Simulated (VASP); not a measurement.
# Li8Nb8O25 (a cell with a defect) in VASP: single point with PBE

Aim: the single point of Li8Nb8O25 (a cell with a defect) with PBE.

Everything below comes from runs of VASP 6.6.1. Logs are shortened: lines on timing, memory, paths and dates and some standing lists are left out, and cuts for length are marked.

## Step 1: The cell of the first run

The cell holds a defect, 41 atoms: a = 5.550 Å, b = 11.101 Å, c = 11.101 Å, α = 55.75°, β = 55.75°, γ = 55.75°.

## Step 2: Single point, PBE, collinear spin

File INCAR:

```
SYSTEM = Li8Nb8O25
PREC = Accurate
ENCUT = 520
EDIFF = 1E-6
ISMEAR = 0
SIGMA = 0.01
LREAL = Auto
LASPH = .True.
NELM = 150
ALGO = Normal
ISIF = 2
LWAVE = .False.
LCHARG = .False.
ISPIN = 2
MAGMOM = 0 0 0 0 0 0 0 0 -0.01 0 0 0 0 -0.01 0 0 0 0.02 0 0 0 0 0 0.01 0 0 0 0 0.01 0 0.09 0.24 0.02 0.01 0 0 0 0 0.01 0 0.35
LORBIT = 11
NUPDOWN = 1.0
LMAXMIX = 4
GGA = PE
NBANDS = 169
NELECT = 277.0
```

File KPOINTS:

```
Automatic mesh
0
Gamma
  1 1 1
  0.25 0.25 0.25
```

File POSCAR:

```
Li8Nb8O25
1.0
    2.5949501352      1.4981951591      4.6722232478
   -5.1899002704      2.9963903182      9.3444464955
    0.0000000000     -5.9927806363      9.3444464955
Li Nb O
8 8 25
Direct
    0.7780746761      0.3210853373      0.3513137704
    0.2049797607      0.1175055813      0.1115724062
    0.7026250463      0.3574778191      0.8710782030
    0.2146110675      0.1072612680      0.6091981138
    0.7411194177      0.8584784137      0.3638785748
    0.2333557524      0.6054267252      0.1125295330
    0.7210757283      0.8571626631      0.8555829951
    0.1818367232      0.6222135035      0.6221939752
    0.9599626992      0.4955963989      0.5111563288
    0.5018421156      0.2467078874      0.2517213311
    0.9988832486      0.4990149729      1.0006778963
    0.4867149209      0.2525930095      0.7469859831
    1.0011195220      0.9923054406      0.5050951409
    0.5262282879      0.7745066220      0.2291121179
    1.0151443692      1.0064631597      0.9906677900
    0.4885326014      0.7485659574      0.7549600513
    0.2572894284      0.3257990647      0.4458312577
    0.6435207493      0.4418112267      0.1451908232
    0.8869131334      0.1356514290      0.3246478462
    0.3852727526      0.0705638079      0.3917507228
    0.7825362620      0.1930585191      0.0716571907
    0.1558663014      0.3867971704      0.1881162337
    0.2700248419      0.3220097440      0.9423539401
    0.5945997647      0.4526474406      0.6413956407
    0.8810056386      0.1422864877      0.8205920655
    0.3886478820      0.0685521431      0.8874401265
    0.7704944493      0.1922946861      0.5736852236
    0.1256130159      0.3841861090      0.6939028211
    0.2818270816      0.8180733458      0.4462703773
    0.6344586988      0.9525237561      0.1385631230
    0.9059457384      0.6504117374      0.3192417751
    0.3084424923      0.6000567490      0.4068096771
    0.7816444724      0.7043931415      0.0618358538
    0.1523220910      0.8937906735      0.1892294900
    0.2695456969      0.8218685699      0.9467639207
    0.6395427234      0.9407438840      0.6409534415
    0.8772813294      0.6402219026      0.8251503365
    0.3857409248      0.5681285153      0.8918934769
    0.7671053364      0.6893887410      0.5789295845
    0.1333712475      0.8893279204      0.6965787872
    0.6154977422      0.5240181533      0.3506000604
```

Potentials or basis: VASP PAW PBE potentials, release 64 (Li_sv, Nb_sv, O).

The run is started by

```bash
$ cat potpaw_PBE.64/Li_sv/POTCAR potpaw_PBE.64/Nb_sv/POTCAR potpaw_PBE.64/O/POTCAR > POTCAR
$ mpirun -np 1 vasp_std > vasp.out
```

OUTCAR:

```text
SYSTEM = Li8Nb8O25
   PREC = Accurate
   ENCUT = 520
   EDIFF = 1E-6
   ISMEAR = 0
   LREAL = Auto
   LASPH = .True.
   NELM = 150
   ISIF = 2
   ISPIN = 2
   LORBIT = 11
   NUPDOWN = 1.0
   GGA = PE
   NELECT = 277.0

 ion  position               nearest neighbor table
   1  0.778  0.321  0.351-  41 1.89  19 1.94  27 2.03  22 2.04  18 2.22
   2  0.205  0.118  0.112-  23 2.04  19 2.05  30 2.10  21 2.22  34 2.26
   3  0.703  0.357  0.871-  21 2.03  38 2.03  28 2.10  23 2.26  25 2.28
   4  0.215  0.107  0.609-  36 2.10  25 2.10  17 2.11  20 2.23  40 2.26  27 2.28
   5  0.741  0.858  0.364-  39 2.07  34 2.07  20 2.11  31 2.19
   6  0.233  0.605  0.113-  18 2.04  35 2.09  31 2.10
   7  0.721  0.857  0.856-  33 2.02  40 2.04  26 2.09  37 2.21  36 2.23
   8  0.182  0.622  0.622-  37 1.95  24 2.02  29 2.05  32 2.20  39 2.23
   9  0.960  0.496  0.511-  24 1.86  17 1.87  31 1.90  28 2.12  39 2.16  32 2.22
  10  0.502  0.247  0.252-  20 1.88  22 1.88  21 1.89  19 2.15  18 2.17  17 2.18
  11  0.999  0.499  0.001-  23 1.88  37 1.89  18 1.89  22 2.13  38 2.13  33 2.20
  12  0.487  0.253  0.747-  27 1.87  28 1.89  26 1.90  24 2.11  23 2.16  25 2.20
  13  0.001  0.992  0.505-  29 1.87  36 1.88  19 1.91  40 2.11  20 2.17  27 2.18
  14  0.526  0.775  0.229-  33 1.87  34 1.88  30 1.92  32 2.18  41 2.19  29 2.19  31 2.21
  15  0.015  0.006  0.991-  25 1.87  35 1.88  30 1.98  26 2.03  21 2.13  34 2.17
  16  0.489  0.749  0.755-  38 1.88  39 1.88  40 1.89  35 2.14  37 2.15  36 2.15
  17  0.257  0.326  0.446-   9 1.87   4 2.11  10 2.18
  18  0.644  0.442  0.145-  11 1.89   6 2.04  10 2.17   1 2.22
  19  0.887  0.136  0.325-  13 1.91   1 1.94   2 2.05  10 2.15
  20  0.385  0.071  0.392-  10 1.88   5 2.11  13 2.17   4 2.23
  21  0.783  0.193  0.072-  10 1.89   3 2.03  15 2.13   2 2.22
  22  0.156  0.387  0.188-  10 1.88   1 2.04  11 2.13
  23  0.270  0.322  0.942-  11 1.88   2 2.04  12 2.16   3 2.26
  24  0.595  0.453  0.641-   9 1.86   8 2.02  12 2.11
  25  0.881  0.142  0.821-  15 1.87   4 2.10  12 2.20   3 2.28
  26  0.389  0.069  0.887-  12 1.90  15 2.03   7 2.09
  27  0.770  0.192  0.574-  12 1.87   1 2.03  13 2.18   4 2.28
  28  0.126  0.384  0.694-  12 1.89   3 2.10   9 2.12
  29  0.282  0.818  0.446-  13 1.87   8 2.05  14 2.19
  30  0.634  0.953  0.139-  14 1.92  15 1.98   2 2.10
  31  0.906  0.650  0.319-   9 1.90   6 2.10   5 2.19  14 2.21
  32  0.308  0.600  0.407-  41 1.34  14 2.18   8 2.20   9 2.22
  33  0.782  0.704  0.062-  14 1.87   7 2.02  11 2.20
  34  0.152  0.894  0.189-  14 1.88   5 2.07  15 2.17   2 2.26
  35  0.270  0.822  0.947-  15 1.88   6 2.09  16 2.14
  36  0.640  0.941  0.641-  13 1.88   4 2.10  16 2.15   7 2.23
  37  0.877  0.640  0.825-  11 1.89   8 1.95  16 2.15   7 2.21
  38  0.386  0.568  0.892-  16 1.88   3 2.03  11 2.13
  39  0.767  0.689  0.579-  16 1.88   5 2.07   9 2.16   8 2.23
  40  0.133  0.889  0.697-  16 1.89   7 2.04  13 2.11   4 2.26
  41  0.615  0.524  0.351-  32 1.34   1 1.89  14 2.19

  LATTYP: Found a base centered monoclinic cell.
 ALAT       =    15.1977748150
 B/A-ratio  =     0.6829815988
 C/A-ratio  =     0.3652177897
 COS(beta)  =    -0.0918250334

  Lattice vectors:

 A1 = (   7.7848504056,  -1.4981951591,  -4.6722232477)
 A2 = (   2.5949501352,   7.4909757954,  -4.6722232477)
 A3 = (   2.5949501352,   1.4981951591,   4.6722232478)

Analysis of symmetry for initial positions (statically):
=====================================================================
 Subroutine PRICEL returns:
 Original cell was already a primitive cell.

 Routine SETGRP: Setting up the symmetry group for a
 base centered monoclinic supercell.

 Subroutine GETGRP returns: Found  1 space group operations
 (whereof  1 operations were pure point group operations)
 out of a pool of  4 trial point group operations.

The static configuration has the point symmetry C_1 .

Analysis of symmetry for dynamics (positions and initial velocities):
=====================================================================
 Subroutine PRICEL returns:
 Original cell was already a primitive cell.

 Routine SETGRP: Setting up the symmetry group for a
 base centered monoclinic supercell.

 Subroutine GETGRP returns: Found  1 space group operations
 (whereof  1 operations were pure point group operations)
 out of a pool of  4 trial point group operations.

The dynamic configuration has the point symmetry C_1 .

Analysis of structural, dynamic, and magnetic symmetry:
=====================================================================
[... 154 lines left out ...]
 SYSTEM =  Li8Nb8O25
   PREC   = accura    normal or accurate (medium, high low for compatibility)
   ISTART =      0    job   : 0-new  1-cont  2-samecut
   ICHARG =      2    charge: 1-file 2-atom 10-const
   ISPIN  =      2    spin polarized calculation?
   LNONCOLLINEAR =      F non collinear calculations
   LSORBIT =      F    spin-orbit coupling
   LASPH  =      T    aspherical Exc in radial PAW
   ENCUT  =  520.0 eV  38.22 Ry    6.18 a.u.  10.32 20.64 20.64*2*pi/ulx,y,z
   NELM   =    150;   NELMIN=  2; NELMDL= -5     # of ELM steps
   EDIFF  = 0.1E-05   stopping-criterion for ELM
   LREAL  =      T    real-space projection
   EDIFFG = 0.1E-04   stopping-criterion for IOM
   NSW    =      0    number of steps for IOM
   IBRION =     -1    ionic relax: 0-MD 1-quasi-New 2-CG
   NFREE  =      0    steps in history (QN), initial steepest desc. (CG)
   ISIF   =      2    stress and relaxation
   ISYM   =      2    0-nonsym 1-usesym 2-fastsym
   POTIM  = 0.5000    time-step for ionic-motion
   TEBEG  =    0.0;   TEEND  =   0.0 temperature during run
   PSTRESS=    0.0 pullay stress
   NELECT =     277.0000    total number of electrons
   NUPDOWN=       1.0000    fix difference up-down
   EMIN   =  10.00;   EMAX   =-10.00  energy-range for DOS
   EFERMI =   0.00;   METHOD = LEGACY
   ISMEAR =     0;   SIGMA  =   0.01  broadening in eV -4-tet -1-fermi 0-gaus
   EFERMI_NEDOS =   21; number of points for ismear=-14 and -15
   IALGO  =     38    algorithm
   IMIX   =      4    mixing-type and parameters
     AMIX     =   0.40;   BMIX     =  1.00
     AMIX_MAG =   1.60;   BMIX_MAG =  1.00
  volume/ion in A,a.u.               =      10.63        71.75
  Fermi-wavevector in a.u.,A,eV,Ry     =   1.407421  2.659640 26.950879  1.980834
  Thomas-Fermi vector in A             =   2.529682
   LORBIT       =     11    0 simple, 1 ext, 2 COOP (PROOUT), +10 PAW based schemes
   GGA     = PE    functional components
   LHFCALC =     F    Hartree Fock is set to
   AEXX    =    0.0000 exact exchange contribution
   IVDW    =     0    specifies the selected vdW correction
   LEPSILON=     F    determine dielectric tensor
   LRPA    =     F    only Hartree local field effects (RPA)
 spin polarized calculation
 Gauss-broadening in eV      SIGMA  =   0.01
  energy-cutoff  :      520.00
  volume of cell :      435.95
 maximum number of plane-waves:     11741
 NGX is ok and might be reduce to    42
   NGX = 21   NGY = 41   NGZ = 41

 number of electron     277.0000012 magnetization       0.9999785

 Free energy of the ion-electron system (eV)
  ---------------------------------------------------
  ext. energy  EPLUGINS =         0.00000000
  ---------------------------------------------------
  free energy    TOTEN  =      -327.87681900 eV

  energy without entropy =     -327.87681900  energy(sigma->0) =     -327.87681900

 E-fermi :   3.7964     XC(G=0): -10.7401

 val. band max:        3.7120869858   @ k =   0.2500   0.2500   0.2500
 cond. band min:       4.6329139338   @ k =   0.2500   0.2500   0.2500
 fundamental gap:      0.9208269480
 Fermi energy:         3.6252733713

 spin component 1

 k-point     1 :       0.2500    0.2500    0.2500
  band No.  band energies     occupation
      1     -50.8822      1.00000
      2     -50.8361      1.00000
      3     -50.8101      1.00000
      4     -50.7509      1.00000
      5     -50.6960      1.00000
      6     -50.6859      1.00000
[... 142 lines left out ...]
    149       7.9025      0.00000
    150       7.9860      0.00000
 Fermi energy:         3.7964431609

 spin component 2

 k-point     1 :       0.2500    0.2500    0.2500
  band No.  band energies     occupation
      1     -50.8897      1.00000
      2     -50.8362      1.00000
      3     -50.8098      1.00000
      4     -50.7578      1.00000
      5     -50.6971      1.00000
      6     -50.6858      1.00000
[... 142 lines left out ...]
    149       7.9110      0.00000
    150       7.9970      0.00000
 [bands above 150 left out]

------------------------ aborting loop because EDIFF is reached ----------------------------------------

  FORCE on cell =-STRESS in cart. coord.  units (eV):
  Direction    XX          YY          ZZ          XY          YZ          ZX
  --------------------------------------------------------------------------------------
  -------------------------------------------------------------------------------------
  Total       -5.1016026      0.4551959     -4.2983525      1.6122792      4.1661673     -0.6170880
  in kB      -18.7492964      1.6729258    -15.7972093      5.9254125     15.3114053     -2.2679082
  external PRESSURE =     -10.9578600 kB  Pullay stress =       0.0000000 kB

 VOLUME and BASIS-vectors are now :
 -----------------------------------------------------------------------------
  energy-cutoff  :      520.00
  volume of cell :      435.95
      direct lattice vectors                 reciprocal lattice vectors
     2.594950135  1.498195159  4.672223248     0.192681930  0.111244964  0.071343623
    -5.189900270  2.996390318  9.344446495    -0.096340965  0.055622482  0.035671811
     0.000000000 -5.992780636  9.344446495    -0.000000000 -0.111244964  0.035671811

 POSITION                                       TOTAL-FORCE (eV/Angst)
 -----------------------------------------------------------------------------------
      0.35266      0.02246      9.91854        -0.000869      0.001396      0.008555
     -0.07793     -0.00944      3.09832         0.001940      0.000323     -0.000394
     -0.03200     -3.09637     14.76300         0.008447      0.001467     -0.011096
      0.00023     -3.00786      7.69763         0.003806      0.004459      0.000753
     -2.53225      1.50203     14.88492         0.001362     -0.002873     -0.005257
     -2.53656      1.48934      7.79919        -0.005180     -0.007111     -0.002344
[... 33 lines left out ...]
     -4.26943     -1.30985     15.44256         0.016564      0.008885      0.003264
     -1.12242      0.39123     11.04857         0.411908      0.199667      0.063703
 -----------------------------------------------------------------------------------
    total drift:                               -0.000123      0.000104     -0.001178

  FREE ENERGIE OF THE ION-ELECTRON SYSTEM (eV)
  ---------------------------------------------------
  free  energy   TOTEN  =      -327.8768190023 eV

  energy  without entropy=     -327.8768190023  energy(sigma->0) =     -327.87681900

 total charge

# of ion       s       p       d       tot
------------------------------------------
    1        2.023   0.060   0.000   2.083
    2        2.013   0.045   0.000   2.058
    3        2.013   0.045   0.000   2.057
    4        2.011   0.042   0.000   2.053
    5        2.011   0.041   0.000   2.052
    6        2.012   0.043   0.000   2.054
[... 33 lines left out ...]
   40        1.569   3.500   0.000   5.069
   41        1.610   3.323   0.000   4.933
--------------------------------------------------
tot         73.121 136.445  16.673 226.239

 magnetization (x)

# of ion       s       p       d       tot
------------------------------------------
    1       -0.000  -0.000   0.000  -0.000
    2        0.000  -0.000   0.000   0.000
    3       -0.000  -0.000   0.000  -0.000
    4       -0.000   0.000   0.000  -0.000
    5        0.000  -0.000   0.000   0.000
    6       -0.000  -0.000   0.000  -0.000
[... 33 lines left out ...]
   40        0.000   0.001   0.000   0.001
   41        0.006   0.409   0.000   0.415
--------------------------------------------------
tot          0.013   0.857  -0.022   0.848
```

Run time: 17 min. Hardware: 1 thread of Intel Xeon 8259CL, shared host; peak memory 0.9 GiB.

What came out:

| Quantity | Value |
| --- | --- |
| Free energy | -327.8768 eV |
| Largest force | 0.486 eV/Å |
| Net moment | 1.00 μB per cell |
| Site moments | Li -0.00, +0.00 (each value once); Nb -0.01, -0.00, +0.00 (each value once); O +0.00, +0.02, +0.01, -0.00, +0.08, +0.29, +0.41 (each value once) μB |
| Valence electrons inside the program's atomic spheres | Li 2.08, 2.06, 2.05 (each value once); Nb 10.47, 10.42, 10.41, 10.43, 10.44, 10.39 (each value once); O 5.05, 5.06, 5.07, 5.08, 5.04, 4.99, 4.93 (each value once) |

Forces in eV/Å, atoms in the order of the input:
```
Li  -0.001  0.001  0.009
Li   0.002  0.000  0.000
Li   0.008  0.001 -0.011
Li   0.004  0.004  0.001
Li   0.001 -0.003 -0.005
Li  -0.005 -0.007 -0.002
Li  -0.004  0.000 -0.008
Li   0.002  0.011 -0.014
Nb   0.000  0.011  0.062
Nb   0.003 -0.009  0.044
Nb   0.008 -0.009  0.028
Nb  -0.004 -0.023  0.043
Nb  -0.009  0.001  0.016
Nb   0.004  0.002  0.043
Nb   0.014  0.010  0.016
Nb  -0.009  0.026  0.050
O    0.001  0.015 -0.013
O    0.008 -0.010 -0.018
O    0.003 -0.008 -0.017
O   -0.011 -0.009 -0.009
O    0.002 -0.012  0.004
O   -0.006  0.018 -0.013
O   -0.017  0.000  0.001
O    0.004  0.012 -0.003
O    0.000 -0.006 -0.013
O   -0.014 -0.012 -0.021
O    0.032  0.013 -0.014
O   -0.014  0.015 -0.017
O    0.006  0.012 -0.008
O    0.014  0.006  0.000
O   -0.002 -0.007  0.001
O   -0.414 -0.235 -0.100
O    0.008 -0.001 -0.010
O   -0.024  0.014 -0.019
O   -0.003  0.016 -0.018
O    0.015 -0.005 -0.016
O   -0.021 -0.014 -0.018
O   -0.009 -0.009 -0.012
O    0.000 -0.017 -0.005
O    0.017  0.009  0.003
O    0.412  0.200  0.064
```

Caveat: the k points lie up to 1.14 Å⁻¹ apart; the cell carries a net charge on a neutralising background, which shifts energy and pressure; the cell is charged against a uniform background, so pressure and absolute levels hang on convention; the cutoff is under 1.25 times the usual one of these potentials, so pressure, stress and relaxed cells hold a basis-set (Pulay) error; the total moment is fixed, so each spin has its own Fermi level.
